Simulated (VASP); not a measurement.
# ScZn (Pm-3m) in VASP: further runs

The runs below take ScZn through relaxation of cell and atoms, single point, with PBEsol.

All numbers are computed with VASP 6.6.1; they aren't measurements. Logs are shortened: lines on timing, memory, paths and dates and some standing lists are left out, and cuts for length are marked.

### 1 The cell of the first run

It takes space group Pm-3m (No. 221, cubic). The conventional cell has a = 3.302 Å, b = 3.302 Å, c = 3.302 Å, α = 90.00°, β = 90.00°, γ = 90.00°. Sc (site symmetry m-3m) has 8 Zn at 2.86 Å and 6 Sc at 3.30 Å within 3.8 Å. Within 3.8 Å of Zn (site symmetry m-3m) lie 8 Sc at 2.86 Å and 6 Zn at 3.30 Å.

### 2 Relaxation of cell and atoms, PBEsol

Contents of INCAR:

```
SYSTEM = ScZn
  ALGO = Normal
  EDIFF = 1E-6
  EDIFFG = -0.001
  ENCUT = 600
  GGA = PS
  IBRION = 2
  ISIF = 3
  ISMEAR = -1
  LASPH = .True.
  LCHARG = .False.
  LREAL = .False.
  LWAVE = .False.
  NELM = 100
  NSW = 80
  PREC = Accurate
  SIGMA = 0.15
```

Contents of KPOINTS:

```
k-points
0
Gamma
  12 12 12
  0 0 0
```

Contents of POSCAR:

```
ScZn
1.0
    3.3015905908      0.0000000000      0.0000000000
    0.0000000000      3.3015905908      0.0000000000
    0.0000000000      0.0000000000      3.3015905908
Sc Zn
1 1
Direct
    0.0000000000      0.0000000000      0.0000000000
    0.5000000000      0.5000000000      0.5000000000
```

Potentials or basis: VASP PAW PBE potentials, release 64 (Sc_sv, Zn).

Launch:

```
$ cat potpaw_PBE.64/Sc_sv/POTCAR potpaw_PBE.64/Zn/POTCAR > POTCAR
$ mpirun -np 1 vasp_std > vasp.out
```

OUTCAR:

```text
SYSTEM = ScZn
   EDIFF = 1E-6
   EDIFFG = -0.001
   ENCUT = 600
   GGA = PS
   IBRION = 2
   ISIF = 3
   ISMEAR = -1
   LASPH = .True.
   LREAL = .False.
   NELM = 100
   NSW = 80
   PREC = Accurate

 ion  position               nearest neighbor table
   1  0.000  0.000  0.000-   2 2.86   2 2.86   2 2.86   2 2.86   2 2.86   2 2.86   2 2.86   2 2.86

   2  0.500  0.500  0.500-   1 2.86   1 2.86   1 2.86   1 2.86   1 2.86   1 2.86   1 2.86   1 2.86

  LATTYP: Found a simple cubic cell.
 ALAT       =     3.3015905908

  Lattice vectors:

 A1 = (   3.3015905908,   0.0000000000,   0.0000000000)
 A2 = (   0.0000000000,   3.3015905908,   0.0000000000)
 A3 = (   0.0000000000,   0.0000000000,   3.3015905908)

Analysis of symmetry for initial positions (statically):
=====================================================================
 Subroutine PRICEL returns:
 Original cell was already a primitive cell.

 Routine SETGRP: Setting up the symmetry group for a
 simple cubic supercell.

 Subroutine GETGRP returns: Found 48 space group operations
 (whereof 48 operations were pure point group operations)
 out of a pool of 48 trial point group operations.

The static configuration has the point symmetry O_h .

Analysis of symmetry for dynamics (positions and initial velocities):
=====================================================================
 Subroutine PRICEL returns:
 Original cell was already a primitive cell.

 Routine SETGRP: Setting up the symmetry group for a
 simple cubic supercell.

 Subroutine GETGRP returns: Found 48 space group operations
 (whereof 48 operations were pure point group operations)
 out of a pool of 48 trial point group operations.

The dynamic configuration has the point symmetry O_h .

 Subroutine INISYM returns: Found 48 space group operations
 (whereof 48 operations are pure point group operations),
 and found     1 'primitive' translations

----------------------------------------------------------------------------------------

                                     Primitive cell

  volume of cell :      35.9890

  direct lattice vectors                    reciprocal lattice vectors
     3.301590591  0.000000000  0.000000000     0.302884314  0.000000000  0.000000000
     0.000000000  3.301590591  0.000000000     0.000000000  0.302884314  0.000000000
     0.000000000  0.000000000  3.301590591     0.000000000  0.000000000  0.302884314

  length of vectors
     3.301590591  3.301590591  3.301590591     0.302884314  0.302884314  0.302884314

  position of ions in fractional coordinates (direct lattice)
     0.000000000  0.000000000  0.000000000
     0.500000000  0.500000000  0.500000000

  ion indices of the primitive-cell ions
   primitive index   ion index
                 1           1
                 2           2

----------------------------------------------------------------------------------------

 KPOINTS: k-points

Automatic generation of k-mesh.
 Grid dimensions read from file:
 generate k-points for:   12   12   12

 Generating k-lattice:

  Cartesian coordinates                     Fractional coordinates (reciprocal lattice)
     0.025240359  0.000000000  0.000000000     0.083333333  0.000000000  0.000000000
     0.000000000  0.025240359  0.000000000     0.000000000  0.083333333  0.000000000
     0.000000000  0.000000000  0.025240359     0.000000000  0.000000000  0.083333333

  Length of vectors
     0.025240359  0.025240359  0.025240359

  Shift w.r.t. Gamma in fractional coordinates (k-lattice)
     0.000000000  0.000000000  0.000000000

 Subroutine IBZKPT returns following result:
 ===========================================

 Found     84 irreducible k-points:

[... 52 lines left out ...]
   ISYM   =      2    0-nonsym 1-usesym 2-fastsym
   POTIM  = 0.5000    time-step for ionic-motion
   TEBEG  =    0.0;   TEEND  =   0.0 temperature during run
   PSTRESS=    0.0 pullay stress
   NELECT =      23.0000    total number of electrons
   NUPDOWN=      -1.0000    fix difference up-down
   EMIN   =  10.00;   EMAX   =-10.00  energy-range for DOS
   EFERMI =   0.00;   METHOD = LEGACY
   ISMEAR =    -1;   SIGMA  =   0.15  broadening in eV -4-tet -1-fermi 0-gaus
   EFERMI_NEDOS =   21; number of points for ismear=-14 and -15
   IALGO  =     38    algorithm
   IMIX   =      4    mixing-type and parameters
     AMIX     =   0.40;   BMIX     =  1.00
     AMIX_MAG =   1.60;   BMIX_MAG =  1.00
  volume/ion in A,a.u.               =      17.99       121.43
  Fermi-wavevector in a.u.,A,eV,Ry     =   1.410136  2.664770 27.054947  1.988483
  Thomas-Fermi vector in A             =   2.532120
   LORBIT       =      0    0 simple, 1 ext, 2 COOP (PROOUT), +10 PAW based schemes
   GGA     = PS    functional components
   LHFCALC =     F    Hartree Fock is set to
   AEXX    =    0.0000 exact exchange contribution
   IVDW    =     0    specifies the selected vdW correction
   LEPSILON=     F    determine dielectric tensor
   LRPA    =     F    only Hartree local field effects (RPA)
 conjugate gradient relaxation of ions
 non-spin polarized calculation
  energy-cutoff  :      600.00
  volume of cell :       35.99
 maximum number of plane-waves:      1222
 NGX is ok and might be reduce to    28
   NGX = 13   NGY = 13   NGZ = 13

--------------------------------------- Ionic step        1  -------------------------------------------

 number of electron      23.0000013 magnetization

 Free energy of the ion-electron system (eV)
  ---------------------------------------------------
  ext. energy  EPLUGINS =         0.00000000
  ---------------------------------------------------
  free energy    TOTEN  =        -9.02832812 eV

  energy without entropy =       -8.90380783  energy(sigma->0) =       -8.96606797

------------------------ aborting loop because EDIFF is reached ----------------------------------------

  FORCE on cell =-STRESS in cart. coord.  units (eV):
  Direction    XX          YY          ZZ          XY          YZ          ZX
  --------------------------------------------------------------------------------------
  -------------------------------------------------------------------------------------
  Total        0.0448321      0.0448321      0.0448321     -0.0000000     -0.0000000      0.0000000
  in kB        1.9958580      1.9958580      1.9958580     -0.0000000     -0.0000000      0.0000000
  external PRESSURE =       1.9958580 kB  Pullay stress =       0.0000000 kB

 VOLUME and BASIS-vectors are now :
 -----------------------------------------------------------------------------
  energy-cutoff  :      600.00
  volume of cell :       35.99
      direct lattice vectors                 reciprocal lattice vectors
     3.301590591  0.000000000  0.000000000     0.302884314  0.000000000  0.000000000
     0.000000000  3.301590591  0.000000000     0.000000000  0.302884314  0.000000000
     0.000000000  0.000000000  3.301590591     0.000000000  0.000000000  0.302884314

 POSITION                                       TOTAL-FORCE (eV/Angst)
 -----------------------------------------------------------------------------------
      0.00000      0.00000      0.00000         0.000000      0.000000      0.000000
      1.65080      1.65080      1.65080         0.000000      0.000000      0.000000
 -----------------------------------------------------------------------------------
    total drift:                                0.000000      0.000000      0.000000

  FREE ENERGIE OF THE ION-ELECTRON SYSTEM (eV)
  ---------------------------------------------------
  free  energy   TOTEN  =        -9.0283281151 eV

  energy  without entropy=       -8.9038078333  energy(sigma->0) =       -8.96606797

--------------------------------------- Ionic step        2  -------------------------------------------

 number of electron      23.0000011 magnetization

 Free energy of the ion-electron system (eV)
  ---------------------------------------------------
  ext. energy  EPLUGINS =         0.00000000
  ---------------------------------------------------
  free energy    TOTEN  =        -9.02840858 eV

  energy without entropy =       -8.90371692  energy(sigma->0) =       -8.96606275

 E-fermi :   3.7657     XC(G=0): -11.1202

 val. band max:        3.7592220784   @ k =   0.3333   0.2500   0.0833
 cond. band min:       3.7697294093   @ k =   0.3333   0.2500   0.0000
 fundamental gap:      0.0105073308
 Fermi energy:         3.7657216184

 k-point     1 :       0.0000    0.0000    0.0000
  band No.  band energies     occupation
      1     -45.5183      2.00000
      2     -24.1552      2.00000
      3     -24.1552      2.00000
      4     -24.1552      2.00000
      5      -4.0168      2.00000
      6      -3.4634      2.00000
      7      -3.4634      2.00000
      8      -3.1409      2.00000
      9      -3.1409      2.00000
     10      -3.1409      2.00000
     11       3.8761      0.64796
     12       3.8761      0.64796
     13       6.8679      0.00000
     14       6.8679      0.00000
[... 401 lines left out ...]
      2     -24.3287      2.00000
      3     -24.2871      2.00000
      4     -24.1244      2.00000
      5      -3.4211      2.00000
      6      -3.3692      2.00000
      7      -3.2495      2.00000
      8      -3.2250      2.00000
      9      -3.0484      2.00000
     10      -0.4584      2.00000
     11       2.2212      1.99993
     12       3.5850      1.53875
     13       4.7307      0.00321
     14       5.7727      0.00000
     15       6.1897      0.00000

 [... further k-points ...]
[... 5 lines left out ...]
  --------------------------------------------------------------------------------------
  -------------------------------------------------------------------------------------
  Total       -0.0017318     -0.0017318     -0.0017318     -0.0000000     -0.0000000     -0.0000000
  in kB       -0.0768463     -0.0768463     -0.0768463     -0.0000000     -0.0000000     -0.0000000
  external PRESSURE =      -0.0768463 kB  Pullay stress =       0.0000000 kB

 VOLUME and BASIS-vectors are now :
 -----------------------------------------------------------------------------
  energy-cutoff  :      600.00
  volume of cell :       36.11
      direct lattice vectors                 reciprocal lattice vectors
     3.305160960 -0.000000000  0.000000000     0.302557126  0.000000000  0.000000000
    -0.000000000  3.305160960 -0.000000000     0.000000000  0.302557126  0.000000000
    -0.000000000 -0.000000000  3.305160960     0.000000000  0.000000000  0.302557126

 POSITION                                       TOTAL-FORCE (eV/Angst)
 -----------------------------------------------------------------------------------
      0.00000      0.00000      0.00000         0.000000      0.000000      0.000000
      1.65258      1.65258      1.65258        -0.000000     -0.000000      0.000000
 -----------------------------------------------------------------------------------
    total drift:                                0.000000      0.000000      0.000000

  FREE ENERGIE OF THE ION-ELECTRON SYSTEM (eV)
  ---------------------------------------------------
  free  energy   TOTEN  =        -9.0284085751 eV

  energy  without entropy=       -8.9037169167  energy(sigma->0) =       -8.96606275

 reached required accuracy - stopping structural energy minimisation
```

Run time: 46 s. Hardware: 1 thread of AMD EPYC 9R45 (Zen 5), shared host; peak memory 0.18 GiB.

What came out:

```
Free energy                           : -9.0284 eV
Relaxed volume                        : 18.05 Å³/atom
Relaxed cell                          : a = 3.305 Å, b = 3.305 Å, c = 3.305 Å, α = 90.00°, β = 90.00°, γ = 90.00°
Space group after relaxing (to 0.1 Å) : Pm-3m (No. 221)
Energy gained by relaxing             : 0.0 meV/atom
Ionic steps                           : 2
Pressure after relaxing               : 0.0 GPa
Band gap on the k mesh                : zero (an odd number of electrons rules out a gap without spin polarisation)
```

Final structure:
```xyz
2
Lattice="3.3052 0.0000 0.0000 0.0000 3.3052 0.0000 0.0000 0.0000 3.3052" Properties=species:S:1:pos:R:3 pbc="T T T"
Sc    0.0000    0.0000    0.0000
Zn    1.6526    1.6526    1.6526
```

Levels at points of the mesh, in eV from the Fermi level:
| k point | band 8 | band 9 | band 10 | band 11 | band 12 | band 13 | band 14 | band 15 |
| --- | --- | --- | --- | --- | --- | --- | --- | --- |
| (0.00, 0.00, 0.00) | -6.91 | -6.91 | -6.91 | 0.11 | 0.11 | 3.10 | 3.10 | 3.10 |
| (0.50, 0.00, 0.00) | -6.98 | -6.88 | -4.44 | -3.69 | 0.40 | 1.29 | 1.29 | 3.13 |
| (0.50, 0.50, 0.00) | -7.04 | -6.72 | -3.61 | -0.58 | -0.58 | 0.30 | 2.25 | 2.25 |
| (0.50, 0.50, 0.50) | -6.71 | -6.71 | -1.75 | -1.75 | -1.75 | 0.91 | 3.93 | 3.93 |

Caveat: the PAW data sets were made with another functional, which shifts forces and pressure a little. Zero-point motion and thermal expansion aren't in these numbers.

### 3 Single point, PBEsol

This run uses another cell than the first one, of 18.80 Å³/atom.

Contents of INCAR:

```
SYSTEM = ScZn
  PREC = Accurate
  ENCUT = 520
  EDIFF = 1E-6
  ISMEAR = 0
  SIGMA = 0.1
  LREAL = .False.
  LASPH = .True.
  NELM = 100
  ALGO = Normal
  ISIF = 2
  LWAVE = .False.
  LCHARG = .False.
  GGA = PS
  NBANDS = 18
```

Contents of KPOINTS:

```
Automatic mesh
0
Gamma
  6 6 6
  0 0 0
```

Contents of POSCAR:

```
ScZn
1.0
    3.3500000000      0.0000000000      0.0000000000
    0.0000000000      3.3500000000      0.0000000000
    0.0000000000      0.0000000000      3.3500000000
Sc Zn
1 1
Direct
    0.0000000000      0.0000000000      0.0000000000
    0.5000000000      0.5000000000      0.5000000000
```

Potentials or basis: VASP PAW PBE potentials, release 64 (Sc_sv, Zn).

Launch:

```
$ cat potpaw_PBE.64/Sc_sv/POTCAR potpaw_PBE.64/Zn/POTCAR > POTCAR
$ mpirun -np 1 vasp_std > vasp.out
```

OUTCAR:

```text
SYSTEM = ScZn
   PREC = Accurate
   ENCUT = 520
   EDIFF = 1E-6
   ISMEAR = 0
   LREAL = .False.
   LASPH = .True.
   NELM = 100
   ISIF = 2
   GGA = PS

 ion  position               nearest neighbor table
   1  0.000  0.000  0.000-   2 2.90   2 2.90   2 2.90   2 2.90   2 2.90   2 2.90   2 2.90   2 2.90

   2  0.500  0.500  0.500-   1 2.90   1 2.90   1 2.90   1 2.90   1 2.90   1 2.90   1 2.90   1 2.90

  LATTYP: Found a simple cubic cell.
 ALAT       =     3.3500000000

  Lattice vectors:

 A1 = (   3.3500000000,   0.0000000000,   0.0000000000)
 A2 = (   0.0000000000,   3.3500000000,   0.0000000000)
 A3 = (   0.0000000000,   0.0000000000,   3.3500000000)

Analysis of symmetry for initial positions (statically):
=====================================================================
 Subroutine PRICEL returns:
 Original cell was already a primitive cell.

 Routine SETGRP: Setting up the symmetry group for a
 simple cubic supercell.

 Subroutine GETGRP returns: Found 48 space group operations
 (whereof 48 operations were pure point group operations)
 out of a pool of 48 trial point group operations.

The static configuration has the point symmetry O_h .
[... 154 lines left out ...]

  energy without entropy =       -8.95237242  energy(sigma->0) =       -8.95863848

 E-fermi :   3.5404     XC(G=0): -10.9313

 val. band max:        3.5207010954   @ k =   0.1667   0.1667   0.0000
 cond. band min:       3.5534164389   @ k =   0.1667   0.1667   0.1667
 fundamental gap:      0.0327153436
 Fermi energy:         3.5403572626

 k-point     1 :       0.0000    0.0000    0.0000
  band No.  band energies     occupation
      1     -45.9487      2.00000
      2     -24.5838      2.00000
      3     -24.5838      2.00000
      4     -24.5838      2.00000
      5      -4.0929      2.00000
      6      -3.6067      2.00000
[... 397 lines left out ...]
      5      -3.5179      2.00000
      6      -3.5179      2.00000
[... 10 lines left out ...]
     17       8.4845      0.00000
     18       8.4845      0.00000

------------------------ aborting loop because EDIFF is reached ----------------------------------------

  FORCE on cell =-STRESS in cart. coord.  units (eV):
  Direction    XX          YY          ZZ          XY          YZ          ZX
  --------------------------------------------------------------------------------------
  -------------------------------------------------------------------------------------
  Total       -0.7486859     -0.7486859     -0.7486859     -0.0000000     -0.0000000      0.0000000
  in kB      -31.9062549    -31.9062549    -31.9062549     -0.0000000     -0.0000000      0.0000000
  external PRESSURE =     -31.9062549 kB  Pullay stress =       0.0000000 kB

 VOLUME and BASIS-vectors are now :
 -----------------------------------------------------------------------------
  energy-cutoff  :      520.00
  volume of cell :       37.60
      direct lattice vectors                 reciprocal lattice vectors
     3.350000000  0.000000000  0.000000000     0.298507463  0.000000000  0.000000000
     0.000000000  3.350000000  0.000000000     0.000000000  0.298507463  0.000000000
     0.000000000  0.000000000  3.350000000     0.000000000  0.000000000  0.298507463

 POSITION                                       TOTAL-FORCE (eV/Angst)
 -----------------------------------------------------------------------------------
      0.00000      0.00000      0.00000         0.000000      0.000000      0.000000
      1.67500      1.67500      1.67500         0.000000      0.000000      0.000000
 -----------------------------------------------------------------------------------
    total drift:                                0.000000      0.000000      0.000000

  FREE ENERGIE OF THE ION-ELECTRON SYSTEM (eV)
  ---------------------------------------------------
  free  energy   TOTEN  =        -8.9649045535 eV

  energy  without entropy=       -8.9523724152  energy(sigma->0) =       -8.95863848
```

Wall time 10 s (1 thread of AMD EPYC 9R45 (Zen 5), shared host); peak memory 0.13 GiB.

What came out:

| Property | Result |
| --- | --- |
| Free energy | -8.9649 eV |
| Pressure | -3.2 GPa |
| Band gap on the k mesh | zero (an odd number of electrons rules out a gap without spin polarisation) |

Caveat: the PAW data sets were made with another functional, which shifts forces and pressure a little.
